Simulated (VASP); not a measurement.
# NaNO3 (P1) in VASP: further runs, part 2 of 2

VASP 6.6.1.

## Step 3: Single point, PBE

Input file INCAR:

```
PREC = Accurate
ENCUT = 520
EDIFF = 1E-6
ISMEAR = -1
SIGMA = 0.3
LREAL = Auto
LASPH = T
NELM = 60
ALGO = Normal
ISIF = 2
LWAVE = F
LCHARG = F
GGA = PE
NBANDS = 76
```

Input file KPOINTS:

```
regular mesh
0
Gamma
  2 2 2
```

Input file POSCAR:

```
NaNO3
1.0
   -2.6168300000     -1.5108280000     11.5753010000
    2.6168300000     -1.5108280000     11.5753010000
    0.0000000000      3.0216550000     11.5753010000
Na N O
4 4 12
Direct
   -0.2318956682      0.0929630349      0.1146049722
    0.2886918816      0.1744697120      0.2492864024
    0.4562748262      0.4774454793      0.5717697029
    0.6333392997      0.7609364306      0.8607239453
    0.1513132551      0.1308304572      0.0889481495
    0.3115662113      0.3633846328      0.4572443359
    0.6286316553      0.6088749268      0.6212355793
    0.9068524217      0.8416972531      0.8638834705
    0.9259010909      0.3511216822      0.0920560958
    0.1506386896      0.8814847897      0.2841360288
    0.4420525845      0.0641143921      0.9064010421
    0.5866884958      0.1455440577      0.4140702510
    0.2404439849      0.6283178629      0.2534206337
    0.1116105440      0.2758932830      0.7572180252
    0.4615626760      0.8941471389      0.5104965154
    0.5250674768      0.4366398755      0.8868234116
    0.9207862179      0.4779221419      0.4863916476
   -0.2101350167      0.6969930734      1.0554344504
    1.1738512843     -0.2347614265      0.6822761870
    0.7938302083      1.0842579395     -0.1971210611
```

Potentials or basis: VASP PAW PBE potentials, release 64 (Na_pv, N, O).

Run with:

```bash
$ cat potpaw_PBE.64/Na_pv/POTCAR potpaw_PBE.64/N/POTCAR potpaw_PBE.64/O/POTCAR > POTCAR
$ mpirun -np 1 vasp_std > vasp.out
```

OUTCAR:

```text
PREC = Accurate
   ENCUT = 520
   EDIFF = 1E-6
   ISMEAR = -1
   LREAL = Auto
   LASPH = T
   NELM = 60
   ISIF = 2
   GGA = PE

 ion  position               nearest neighbor table
   1  0.768  0.093  0.115-  16 2.29  12 2.34  15 2.35
   2  0.289  0.174  0.249-  15 2.34
   3  0.456  0.477  0.572-  19 2.03  11 2.23
   4  0.633  0.761  0.861-  11 2.24
   5  0.151  0.131  0.089-   9 1.17  10 1.33  11 1.38
   6  0.312  0.363  0.457-  13 1.27  12 1.32  14 1.38
   7  0.629  0.609  0.621-  16 1.24  15 1.29  17 1.32
   8  0.907  0.842  0.864-  19 1.23  18 1.27  20 1.28
   9  0.926  0.351  0.092-   5 1.17
  10  0.151  0.881  0.284-   5 1.33
  11  0.442  0.064  0.906-   5 1.38   3 2.23   4 2.24
  12  0.587  0.146  0.414-   6 1.32   1 2.34
  13  0.240  0.628  0.253-   6 1.27
  14  0.112  0.276  0.757-   6 1.38
  15  0.462  0.894  0.510-   7 1.29   2 2.34   1 2.35
  16  0.525  0.437  0.887-   7 1.24   1 2.29
  17  0.921  0.478  0.486-   7 1.32
  18  0.790  0.697  0.055-   8 1.27
  19  0.174  0.765  0.682-   8 1.23   3 2.03
  20  0.794  0.084  0.803-   8 1.28

  LATTYP: Found a trigonal (rhomboedric) cell.
 ALAT       =    11.9631932917
 COS(alpha) =     0.9043055285

  Lattice vectors:

 A1 = (  -2.6168300000,  -1.5108280000,  11.5753010000)
 A2 = (   2.6168300000,  -1.5108280000,  11.5753010000)
 A3 = (   0.0000000000,   3.0216550000,  11.5753010000)

Analysis of symmetry for initial positions (statically):
=====================================================================
 Subroutine PRICEL returns:
 Original cell was already a primitive cell.

 Routine SETGRP: Setting up the symmetry group for a
 trigonal (rhombohedral) supercell.

 Subroutine GETGRP returns: Found  1 space group operations
 (whereof  1 operations were pure point group operations)
 out of a pool of 12 trial point group operations.
[... 150 lines left out ...]
   EFERMI_NEDOS =   21; number of points for ismear=-14 and -15
   IALGO  =     38    algorithm
   IMIX   =      4    mixing-type and parameters
     AMIX     =   0.40;   BMIX     =  1.00
     AMIX_MAG =   1.60;   BMIX_MAG =  1.00
  volume/ion in A,a.u.               =      13.73        92.65
  Fermi-wavevector in a.u.,A,eV,Ry     =   1.242350  2.347701 20.999684  1.543433
  Thomas-Fermi vector in A             =   2.376708
   LORBIT       =      0    0 simple, 1 ext, 2 COOP (PROOUT), +10 PAW based schemes
   GGA     = PE    functional components
[... 5 lines left out ...]
 non-spin polarized calculation
  energy-cutoff  :      520.00
  volume of cell :      274.58
 maximum number of plane-waves:      7429
 NGX is ok and might be reduce to    90
   NGX = 45   NGY = 45   NGZ = 45

 number of electron     120.0000008 magnetization

 Free energy of the ion-electron system (eV)
  ---------------------------------------------------
  ext. energy  EPLUGINS =         0.00000000
  ---------------------------------------------------
  free energy    TOTEN  =      -112.67324491 eV

  energy without entropy =     -112.45973026  energy(sigma->0) =     -112.56648759

 E-fermi :   1.0112     XC(G=0):  -8.3025

 val. band max:       -0.1240247172   @ k =  -0.0000   0.5000   0.0000
 cond. band min:       2.0803144518   @ k =  -0.0000   0.5000   0.0000
 fundamental gap:      2.2043391690
 Fermi energy:         1.0112081031

 k-point     1 :       0.0000    0.0000    0.0000
  band No.  band energies     occupation
      1     -27.0056      2.00000
      2     -26.5275      2.00000
      3     -25.8444      2.00000
      4     -24.4983      2.00000
      5     -22.8282      2.00000
      6     -22.7925      2.00000
[... 589 lines left out ...]
     71       7.7078      0.00000
     72       7.9494      0.00000
 [bands above 72 left out]

------------------------ aborting loop because EDIFF is reached ----------------------------------------

  FORCE on cell =-STRESS in cart. coord.  units (eV):
  Direction    XX          YY          ZZ          XY          YZ          ZX
  --------------------------------------------------------------------------------------
  -------------------------------------------------------------------------------------
  Total        6.9196057     -4.6971659      4.2480363      3.1520150      1.0737863      6.0579318
  in kB       40.3755034    -27.4076941     24.7870487     18.3918273      6.2654818     35.3476852
  external PRESSURE =      12.5849526 kB  Pullay stress =       0.0000000 kB

 VOLUME and BASIS-vectors are now :
 -----------------------------------------------------------------------------
  energy-cutoff  :      520.00
  volume of cell :      274.58
      direct lattice vectors                 reciprocal lattice vectors
    -2.616830000 -1.510828000 11.575301000    -0.191070876 -0.110314810  0.028796944
     2.616830000 -1.510828000 11.575301000     0.191070876 -0.110314810  0.028796944
     0.000000000  3.021655000 11.575301000     0.000000000  0.220629620  0.028796954

 POSITION                                       TOTAL-FORCE (eV/Angst)
 -----------------------------------------------------------------------------------
     -1.76673     -0.95463     11.29370        -0.589819     -0.317266      0.389486
     -0.29890      0.05350      8.24680         0.118901      0.059689      0.387063
      0.05540      0.31700     17.42650        -0.854228     -0.692512     -1.021317
      0.33390      0.49430     26.10230        -0.301071     -0.196552     -0.706955
     -0.05360     -0.15750      4.29550        -8.451406      2.292517     -2.326299
      0.13560      0.36190     13.10550        -0.545654      2.779053      1.327215
[... 12 lines left out ...]
      1.54756      0.64280     18.76780        -3.721501     -1.359707     -0.840680
     -1.85683      1.09938     19.45770         2.796667      2.537789     -0.840593
 -----------------------------------------------------------------------------------
    total drift:                               -0.000619      0.000662     -0.005702

  FREE ENERGIE OF THE ION-ELECTRON SYSTEM (eV)
  ---------------------------------------------------
  free  energy   TOTEN  =      -112.6732449083 eV

  energy  without entropy=     -112.4597302625  energy(sigma->0) =     -112.56648759
```

It took 24 min on 1 thread of Intel Xeon 6975P-C (Granite Rapids), shared host; peak memory 1.3 GiB.

Results:

| Quantity | Value |
| --- | --- |
| Free energy | -112.6732 eV |
| Pressure | 1.3 GPa |
| Largest force | 9.061 eV/Å |
| Band gap on the k mesh | 2.20 eV, direct |

Forces on the atoms (eV/Å):
```
Na  -0.590 -0.317  0.389
Na   0.119  0.060  0.387
Na  -0.854 -0.693 -1.021
Na  -0.301 -0.197 -0.707
N   -8.451  2.293 -2.326
N   -0.546  2.779  1.327
N   -1.778 -0.994  2.343
N    1.169 -0.514  0.725
O    4.633 -1.500  0.794
O    0.682 -0.398  1.580
O    3.534  0.152 -0.024
O    1.952 -0.719 -0.651
O   -1.821  1.455 -0.620
O    0.522 -3.244 -0.670
O   -1.407  0.134 -0.656
O    1.386  1.635 -0.707
O    2.242 -0.772 -0.846
O    0.435 -0.339  2.365
O   -3.722 -1.360 -0.841
O    2.797  2.538 -0.841
```

Caveat: the k mesh is coarse (spacing up to 0.70 Å⁻¹), so the values aren't converged; the standard files for N, O and F lose accuracy on very short bonds; forces of over 1 eV/Å show positions far from the minimum, so gaps and moduli don't describe the material at rest. A k mesh can miss the band edges.

## Step 4: Single point, PBE

Input file INCAR:

```
PREC = Accurate
ENCUT = 520
EDIFF = 1E-6
ISMEAR = -1
SIGMA = 0.3
LREAL = Auto
LASPH = True
NELM = 60
ALGO = Normal
ISIF = 2
LWAVE = False
LCHARG = False
GGA = PE
NBANDS = 76
```

KPOINTS is that of step 3.

Input file POSCAR:

```
NaNO3
1.0
   -2.6168300000     -1.5108280000     11.5753010000
    2.6168300000     -1.5108280000     11.5753010000
    0.0000000000      3.0216550000     11.5753010000
Na N O
4 4 12
Direct
   -0.1653311892      0.0854302283      0.0746224804
    0.3708789478      0.1233275210      0.2255588315
    0.5138332250      0.5299596069      0.4366783887
    0.5678186323      0.6948425505      0.9656178053
    0.1499279378      0.0414378945      0.1595883242
    0.2562000490      0.3628940260      0.5107944696
    0.6171163429      0.6207849037      0.6152773446
    0.9342285779      0.8807287326      0.8062099490
    0.9074819428      0.3174550783      0.1314078377
    0.1085818598      0.8096209033      0.3914564847
    0.4021597000      0.0191390223      0.9573263347
    0.5305598807      0.1747476957      0.4463773776
    0.1742460513      0.6108430026      0.3101394849
    0.0645156490      0.3103092237      0.7775857644
    0.4729847444      0.9057602781      0.5015948495
    0.4785115734      0.4772887198      0.9079957326
    0.8750553490      0.4806086330      0.4807547859
   -0.1588434355      0.6992940820      1.0552918746
    1.1963609072     -0.1835147439      0.6081224836
    0.7491417696      1.1579952297     -0.2638104024
```

Run with:

```bash
$ cat potpaw_PBE.64/Na_pv/POTCAR potpaw_PBE.64/N/POTCAR potpaw_PBE.64/O/POTCAR > POTCAR
$ mpirun -np 1 vasp_std > vasp.out
```

It took 23 min on 1 thread of Intel Xeon 6975P-C (Granite Rapids), shared host; peak memory 1.3 GiB.

Results (log left out):

```
Free energy            : -114.8708 eV
Pressure               : 0.7 GPa
Largest force          : 4.681 eV/Å
Band gap on the k mesh : 2.43 eV, direct
```

Forces on the atoms (eV/Å):
```
Na  -0.081  0.244 -0.053
Na   0.550 -0.539  0.130
Na  -0.366  0.229 -0.141
Na  -0.797 -0.437 -0.732
N    4.125  1.975 -0.996
N    0.292 -0.647  0.201
N    1.480  3.197  2.179
N    2.960 -0.976 -0.206
O   -3.177  0.538  0.403
O    0.549 -1.842  1.548
O   -0.394 -0.621  0.831
O    0.418 -0.303 -0.555
O   -1.021  0.193 -0.186
O    0.297  0.815 -0.534
O   -0.618 -0.572 -0.516
O   -0.038 -0.855 -0.384
O   -1.140 -1.761 -0.556
O   -1.075  1.829 -0.059
O   -1.988 -0.788 -0.261
O    0.023  0.321 -0.115
```

Stress tensor (GPa, compression positive):
```
-1.50  2.40  1.29
 2.40  1.66 -0.24
 1.29 -0.24  1.87
```

Levels at points of the mesh, in eV from the valence-band top:
```tsv
k point	band 58	band 59	band 60	band 61	band 62	band 63
(0.00, 0.00, 0.00)	-0.64	-0.58	0.00	2.43	2.76	2.83
(0.50, 0.00, 0.00)	-0.59	-0.47	-0.21	2.64	2.97	3.15
(0.00, 0.50, 0.00)	-0.59	-0.49	-0.27	2.65	2.94	2.98
(0.00, 0.00, 0.50)	-0.65	-0.60	-0.37	2.53	3.04	3.06
(0.50, 0.50, 0.00)	-0.65	-0.60	-0.37	2.53	3.04	3.06
(0.50, 0.00, 0.50)	-0.59	-0.49	-0.27	2.65	2.93	2.98
(0.00, 0.50, 0.50)	-0.59	-0.47	-0.21	2.64	2.98	3.15
(0.50, 0.50, 0.50)	-0.65	-0.58	0.00	2.43	2.73	2.93
```

Caveat: the k mesh is coarse (spacing up to 0.70 Å⁻¹), so the values aren't converged; the standard files for N, O and F lose accuracy on very short bonds; forces of over 1 eV/Å show positions far from the minimum, so gaps and moduli don't describe the material at rest.
